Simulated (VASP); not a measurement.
# AlAs (F-43m) in VASP: settings compared

The runs below take AlAs through single point, with LDA, HSE06+D3(BJ).

Everything below comes from runs of VASP 6.6.1. Logs are shortened: lines on timing, memory, paths and dates and some standing lists are left out, and cuts for length are marked.

## Step 1: The cell of the first run

The structure is cubic, space group F-43m (No. 216). The conventional cell has a = 5.629 Å, b = 5.629 Å, c = 5.629 Å, α = 90.00°, β = 90.00°, γ = 90.00°. Within 3.2 Å of Al (site symmetry -43m) lie 4 As at 2.44 Å. Within 3.2 Å of As (site symmetry -43m) lie 4 Al at 2.44 Å.

## Step 2: Single point, LDA

INCAR

```
PREC = Accurate ; ENCUT = 500
EDIFF = 1E-6 ; ISMEAR = 0
SIGMA = 0.01 ; LREAL = False
LASPH = True ; NELM = 120
ALGO = Normal ; ISIF = 2
LWAVE = False ; LCHARG = True
GGA = CA ; LELF = True
LVHAR = True ; NBANDS = 11
GGA_COMPAT = False ; LUSENCCL = False
```

KPOINTS

```
Automatic mesh
0
Gamma
  5 5 5
```

POSCAR

```
AlAs
1.0
    0.0000000000      2.8144458374      2.8144458374
    2.8144458374      0.0000000000      2.8144458374
    2.8144458374      2.8144458374      0.0000000000
Al As
1 1
Direct
    0.0000000000      0.0000000000      0.0000000000
    0.2500000000      0.2500000000      0.2500000000
```

Potentials or basis: VASP PAW LDA potentials, release 64 (Al, As).

Command:

```console
cat potpaw_LDA.64/Al/POTCAR potpaw_LDA.64/As/POTCAR > POTCAR
mpirun -np 1 vasp_std > vasp.out
```

OUTCAR:

```text
PREC = Accurate
   ENCUT = 500
   EDIFF = 1E-6
   ISMEAR = 0
   LREAL = False
   LASPH = True
   NELM = 120
   ISIF = 2
   GGA = CA

 ion  position               nearest neighbor table
   1  0.000  0.000  0.000-   2 2.44   2 2.44   2 2.44   2 2.44
   2  0.250  0.250  0.250-   1 2.44   1 2.44   1 2.44   1 2.44

  LATTYP: Found a face centered cubic cell.
 ALAT       =     5.6288916748

  Lattice vectors:

 A1 = (   0.0000000000,   2.8144458374,   2.8144458374)
 A2 = (   2.8144458374,   0.0000000000,   2.8144458374)
 A3 = (   2.8144458374,   2.8144458374,   0.0000000000)

Analysis of symmetry for initial positions (statically):
=====================================================================
 Subroutine PRICEL returns:
 Original cell was already a primitive cell.

 Routine SETGRP: Setting up the symmetry group for a
 face centered cubic supercell.

 Subroutine GETGRP returns: Found 24 space group operations
 (whereof 24 operations were pure point group operations)
 out of a pool of 48 trial point group operations.

The static configuration has the point symmetry T_d .

Analysis of symmetry for dynamics (positions and initial velocities):
=====================================================================
 Subroutine PRICEL returns:
 Original cell was already a primitive cell.

 Routine SETGRP: Setting up the symmetry group for a
 face centered cubic supercell.

 Subroutine GETGRP returns: Found 24 space group operations
 (whereof 24 operations were pure point group operations)
 out of a pool of 48 trial point group operations.

The dynamic configuration has the point symmetry T_d .

 Subroutine INISYM returns: Found 24 space group operations
 (whereof 24 operations are pure point group operations),
 and found     1 'primitive' translations

----------------------------------------------------------------------------------------

                                     Primitive cell

  volume of cell :      44.5870

  direct lattice vectors                    reciprocal lattice vectors
     0.000000000  2.814445837  2.814445837    -0.177654867  0.177654867  0.177654867
     2.814445837  0.000000000  2.814445837     0.177654867 -0.177654867  0.177654867
     2.814445837  2.814445837  0.000000000     0.177654867  0.177654867 -0.177654867

  length of vectors
     3.980227474  3.980227474  3.980227474     0.307707255  0.307707255  0.307707255

  position of ions in fractional coordinates (direct lattice)
     0.000000000  0.000000000  0.000000000
     0.250000000  0.250000000  0.250000000

  ion indices of the primitive-cell ions
   primitive index   ion index
                 1           1
                 2           2

----------------------------------------------------------------------------------------

 KPOINTS: Automatic mesh

Automatic generation of k-mesh.
 Grid dimensions read from file:
 generate k-points for:    5    5    5

 Generating k-lattice:

  Cartesian coordinates                     Fractional coordinates (reciprocal lattice)
    -0.035530973  0.035530973  0.035530973     0.200000000  0.000000000  0.000000000
     0.035530973 -0.035530973  0.035530973     0.000000000  0.200000000  0.000000000
     0.035530973  0.035530973 -0.035530973     0.000000000  0.000000000  0.200000000

  Length of vectors
     0.061541451  0.061541451  0.061541451

  Shift w.r.t. Gamma in fractional coordinates (k-lattice)
     0.000000000  0.000000000  0.000000000

 Subroutine IBZKPT returns following result:
 ===========================================

 Found     10 irreducible k-points:

 Following reciprocal coordinates:
            Coordinates               Weight
  0.000000  0.000000  0.000000      1.000000
  0.200000  0.000000  0.000000      8.000000
  0.400000  0.000000  0.000000      8.000000
  0.200000  0.200000  0.000000      6.000000
  0.400000  0.200000  0.000000     24.000000
 -0.400000  0.200000  0.000000     24.000000
 -0.200000  0.200000  0.000000     12.000000
  0.400000  0.400000  0.000000      6.000000
 -0.400000  0.400000  0.000000     12.000000
 -0.400000  0.400000  0.200000     24.000000
   k-points           NKPTS =     10   k-points in BZ     NKDIM =     10   number of bands    NBANDS=     11
   number of dos      NEDOS =    301   number of ions     NIONS =      2
   total plane-waves  NPLWV =  27000
   dimension x,y,z NGX =    30 NGY =   30 NGZ =   30
   dimension x,y,z NGXF=    60 NGYF=   60 NGZF=   60
   ions per type =               1   1
   NGX,Y,Z   is equivalent  to a cutoff of  12.53, 12.53, 12.53 a.u.
   NGXF,Y,Z  is equivalent  to a cutoff of  25.06, 25.06, 25.06 a.u.
 SYSTEM =  unknown system
   PREC   = accura    normal or accurate (medium, high low for compatibility)
   ISTART =      0    job   : 0-new  1-cont  2-samecut
   ICHARG =      2    charge: 1-file 2-atom 10-const
   ISPIN  =      1    spin polarized calculation?
   LNONCOLLINEAR =      F non collinear calculations
   LSORBIT =      F    spin-orbit coupling
   LASPH  =      T    aspherical Exc in radial PAW
   ENCUT  =  500.0 eV  36.75 Ry    6.06 a.u.   7.26  7.26  7.26*2*pi/ulx,y,z
   NELM   =    120;   NELMIN=  2; NELMDL= -5     # of ELM steps
   EDIFF  = 0.1E-05   stopping-criterion for ELM
   LREAL  =      F    real-space projection
   EDIFFG = 0.1E-04   stopping-criterion for IOM
   NSW    =      0    number of steps for IOM
   IBRION =     -1    ionic relax: 0-MD 1-quasi-New 2-CG
   NFREE  =      0    steps in history (QN), initial steepest desc. (CG)
   ISIF   =      2    stress and relaxation
   ISYM   =      2    0-nonsym 1-usesym 2-fastsym
   POTIM  = 0.5000    time-step for ionic-motion
   TEBEG  =    0.0;   TEEND  =   0.0 temperature during run
   PSTRESS=    0.0 pullay stress
   NELECT =       8.0000    total number of electrons
   NUPDOWN=      -1.0000    fix difference up-down
   EMIN   =  10.00;   EMAX   =-10.00  energy-range for DOS
   EFERMI =   0.00;   METHOD = LEGACY
   ISMEAR =     0;   SIGMA  =   0.01  broadening in eV -4-tet -1-fermi 0-gaus
   EFERMI_NEDOS =   21; number of points for ismear=-14 and -15
   IALGO  =     38    algorithm
   IMIX   =      4    mixing-type and parameters
     AMIX     =   0.40;   BMIX     =  1.00
     AMIX_MAG =   1.60;   BMIX_MAG =  1.00
  volume/ion in A,a.u.               =      22.29       150.44
  Fermi-wavevector in a.u.,A,eV,Ry     =   0.923355  1.744888 11.600110  0.852584
  Thomas-Fermi vector in A             =   2.048982
   LORBIT       =      0    0 simple, 1 ext, 2 COOP (PROOUT), +10 PAW based schemes
   GGA     = CA    functional components
   LHFCALC =     F    Hartree Fock is set to
   AEXX    =    0.0000 exact exchange contribution
   IVDW    =     0    specifies the selected vdW correction
   LEPSILON=     F    determine dielectric tensor
   LRPA    =     F    only Hartree local field effects (RPA)
 non-spin polarized calculation
 Gauss-broadening in eV      SIGMA  =   0.01
  energy-cutoff  :      500.00
  volume of cell :       44.59
 maximum number of plane-waves:      1149
 NGX is ok and might be reduce to    30
   NGX = 15   NGY = 15   NGZ = 15

 number of electron       8.0000001 magnetization

 Free energy of the ion-electron system (eV)
  ---------------------------------------------------
  ext. energy  EPLUGINS =         0.00000000
  ---------------------------------------------------
  free energy    TOTEN  =       -10.47667706 eV

  energy without entropy =      -10.47667706  energy(sigma->0) =      -10.47667706

 E-fermi :   3.9881     XC(G=0):  -9.3388

 val. band max:        3.9450046970   @ k =   0.0000   0.0000   0.0000
 cond. band min:       5.4624996319   @ k =   0.4000   0.4000   0.0000
 fundamental gap:      1.5174949349
 Fermi energy:         3.9881383743

 k-point     1 :       0.0000    0.0000    0.0000
  band No.  band energies     occupation
      1      -8.0459      2.00000
      2       3.9450      2.00000
      3       3.9450      2.00000
      4       3.9450      2.00000
      5       5.9569      0.00000
      6       8.2072      0.00000
      7       8.2072      0.00000
      8       8.2072      0.00000
      9      12.6527      0.00000
     10      13.0014      0.00000
     11      13.0014      0.00000

 k-point     2 :       0.2000    0.0000    0.0000
  band No.  band energies     occupation
      1      -7.6569      2.00000
      2       1.2658      2.00000
      3       3.5879      2.00000
      4       3.5879      2.00000
      5       6.6606      0.00000
      6       8.7511      0.00000
      7       8.7511      0.00000
      8       9.6014      0.00000
      9      12.1192      0.00000
     10      12.1192      0.00000
     11      13.4381      0.00000

 k-point     3 :       0.4000    0.0000    0.0000
  band No.  band energies     occupation
      1      -6.7922      2.00000
      2      -1.3087      2.00000
      3       3.1665      2.00000
      4       3.1665      2.00000
      5       6.1066      0.00000
      6       8.6631      0.00000
      7       8.6631      0.00000
      8      11.5747      0.00000
      9      13.9467      0.00000
     10      13.9467      0.00000
     11      13.9469      0.00000

 k-point     4 :       0.2000    0.2000    0.0000
  band No.  band energies     occupation
      1      -7.5247      2.00000
      2       1.4070      2.00000
      3       2.9050      2.00000
      4       2.9050      2.00000
      5       6.8634      0.00000
      6       7.9609      0.00000
      7      10.0259      0.00000
      8      10.0259      0.00000
      9      10.8008      0.00000
     10      13.7084      0.00000
     11      15.1224      0.00000
[... 43 lines left out ...]
 k-point     8 :       0.4000    0.4000    0.0000
  band No.  band energies     occupation
      1      -6.3259      2.00000
      2      -1.1031      2.00000
      3       1.8666      2.00000
      4       1.8666      2.00000
      5       5.4625      0.00000
      6       6.3874      0.00000
      7      13.1985      0.00000
      8      13.1985      0.00000
      9      14.3382      0.00000
     10      15.8052      0.00000
     11      17.7238      0.00000

 k-point     9 :      -0.4000    0.4000    0.0000
  band No.  band energies     occupation
      1      -6.0273      2.00000
      2      -1.3818      2.00000
      3       0.6641      2.00000
      4       1.9714      2.00000
      5       5.8755      0.00000
      6       7.9928      0.00000
      7      12.6646      0.00000
      8      12.7575      0.00000
      9      13.2926      0.00000
     10      14.2714      0.00000
     11      18.2389      0.00000

 k-point    10 :      -0.4000    0.4000    0.2000
  band No.  band energies     occupation
      1      -6.1830      2.00000
      2      -1.1201      2.00000
      3       0.7311      2.00000
      4       1.6634      2.00000
      5       7.7587      0.00000
      6       8.8069      0.00000
      7       9.1660      0.00000
      8      12.3785      0.00000
      9      13.1204      0.00000
     10      14.7346      0.00000
     11      17.8977      0.00000

------------------------ aborting loop because EDIFF is reached ----------------------------------------

  FORCE on cell =-STRESS in cart. coord.  units (eV):
  Direction    XX          YY          ZZ          XY          YZ          ZX
  --------------------------------------------------------------------------------------
  -------------------------------------------------------------------------------------
  Total        0.1218942      0.1218942      0.1218942      0.0000000      0.0000000      0.0000000
  in kB        4.3801102      4.3801102      4.3801102      0.0000000      0.0000000      0.0000000
  external PRESSURE =       4.3801102 kB  Pullay stress =       0.0000000 kB

 VOLUME and BASIS-vectors are now :
 -----------------------------------------------------------------------------
  energy-cutoff  :      500.00
  volume of cell :       44.59
      direct lattice vectors                 reciprocal lattice vectors
     0.000000000  2.814445837  2.814445837    -0.177654867  0.177654867  0.177654867
     2.814445837  0.000000000  2.814445837     0.177654867 -0.177654867  0.177654867
     2.814445837  2.814445837  0.000000000     0.177654867  0.177654867 -0.177654867

 POSITION                                       TOTAL-FORCE (eV/Angst)
 -----------------------------------------------------------------------------------
      0.00000      0.00000      0.00000         0.000000      0.000000      0.000000
      1.40722      1.40722      1.40722        -0.000000     -0.000000     -0.000000
 -----------------------------------------------------------------------------------
    total drift:                                0.000000      0.000000      0.000000

  FREE ENERGIE OF THE ION-ELECTRON SYSTEM (eV)
  ---------------------------------------------------
  free  energy   TOTEN  =       -10.4766770610 eV

  energy  without entropy=      -10.4766770610  energy(sigma->0) =      -10.47667706
```

It took 13 s on 1 × NVIDIA H100 80GB with 1 thread of AMD EPYC 7R13 (Zen 3), shared host; peak memory 1.2 GiB.

What came out:

| Item | Value |
| --- | --- |
| Free energy | -10.4767 eV |
| Pressure | 0.4 GPa |
| Band gap on the k mesh | 1.52 eV (least direct gap 2.01 eV) |

Caveat: an odd mesh through Γ misses points on the zone boundary, where band edges can lie.

## Step 3: Single point, HSE06+D3(BJ)

POSCAR is that of step 2.

INCAR.step1

```
  ALGO = Normal
  EDIFF = 1E-5
  ENCUT = 400
  GGA = PE
  GGA_COMPAT = False
  ISIF = 2
  ISMEAR = 0
  LASPH = True
  LREAL = False
  LUSENCCL = False
  LWAVE = True
  NBANDS = 11
  NELM = 120
  PREC = Accurate
  SIGMA = 0.01
```

INCAR.step2

```
  ALGO = Normal
  EDIFF = 1E-6
  ENCUT = 400
  GGA = PE
  GGA_COMPAT = False
  HFSCREEN = 0.2079
  ISIF = 2
  ISMEAR = 0
  ISTART = 1
  IVDW = 12
  LASPH = True
  LCHARG = True
  LELF = True
  LHFCALC = True
  LREAL = False
  LUSENCCL = False
  LVHAR = True
  LWAVE = False
  NBANDS = 11
  NELM = 120
  PREC = Accurate
  PRECFOCK = Normal
  SIGMA = 0.01
  VDW_A1 = 0.383
  VDW_A2 = 5.685
  VDW_S6 = 1.0
  VDW_S8 = 2.31
```

KPOINTS

```
k-points
0
Gamma
  5 5 5
```

Potentials or basis: VASP PAW PBE potentials, release 64 (Al, As).

Command:

```console
cat potpaw_PBE.64/Al/POTCAR potpaw_PBE.64/As/POTCAR > POTCAR
cp INCAR.step1 INCAR
mpirun -np 1 vasp_std > vasp.out
cp INCAR.step2 INCAR
mpirun -np 1 vasp_std > vasp.out
```

Run time: 4.9 min. Hardware: 1 × NVIDIA H100 80GB with 1 thread of AMD EPYC 7R13 (Zen 3), shared host; peak memory 1.2 GiB.

It converged, with:

```
Free energy                : -11.7413 eV
Pressure                   : -0.8 GPa
Band gap on the k mesh     : 2.30 eV (least direct gap 3.09 eV)
Dispersion energy per atom : -0.402 eV
```

Levels at points of the mesh, in eV from the valence-band top:
```
           k point  band 1  band 2  band 3  band 4  band 5  band 6  band 7  band 8  band 9
(0.00, 0.00, 0.00)  -13.18    0.00    0.00    0.00    3.09    5.18    5.18    5.18    9.99
```

Caveat: the PAW data sets were made with another functional, which shifts forces and pressure a little; an odd mesh through Γ misses points on the zone boundary, where band edges can lie.
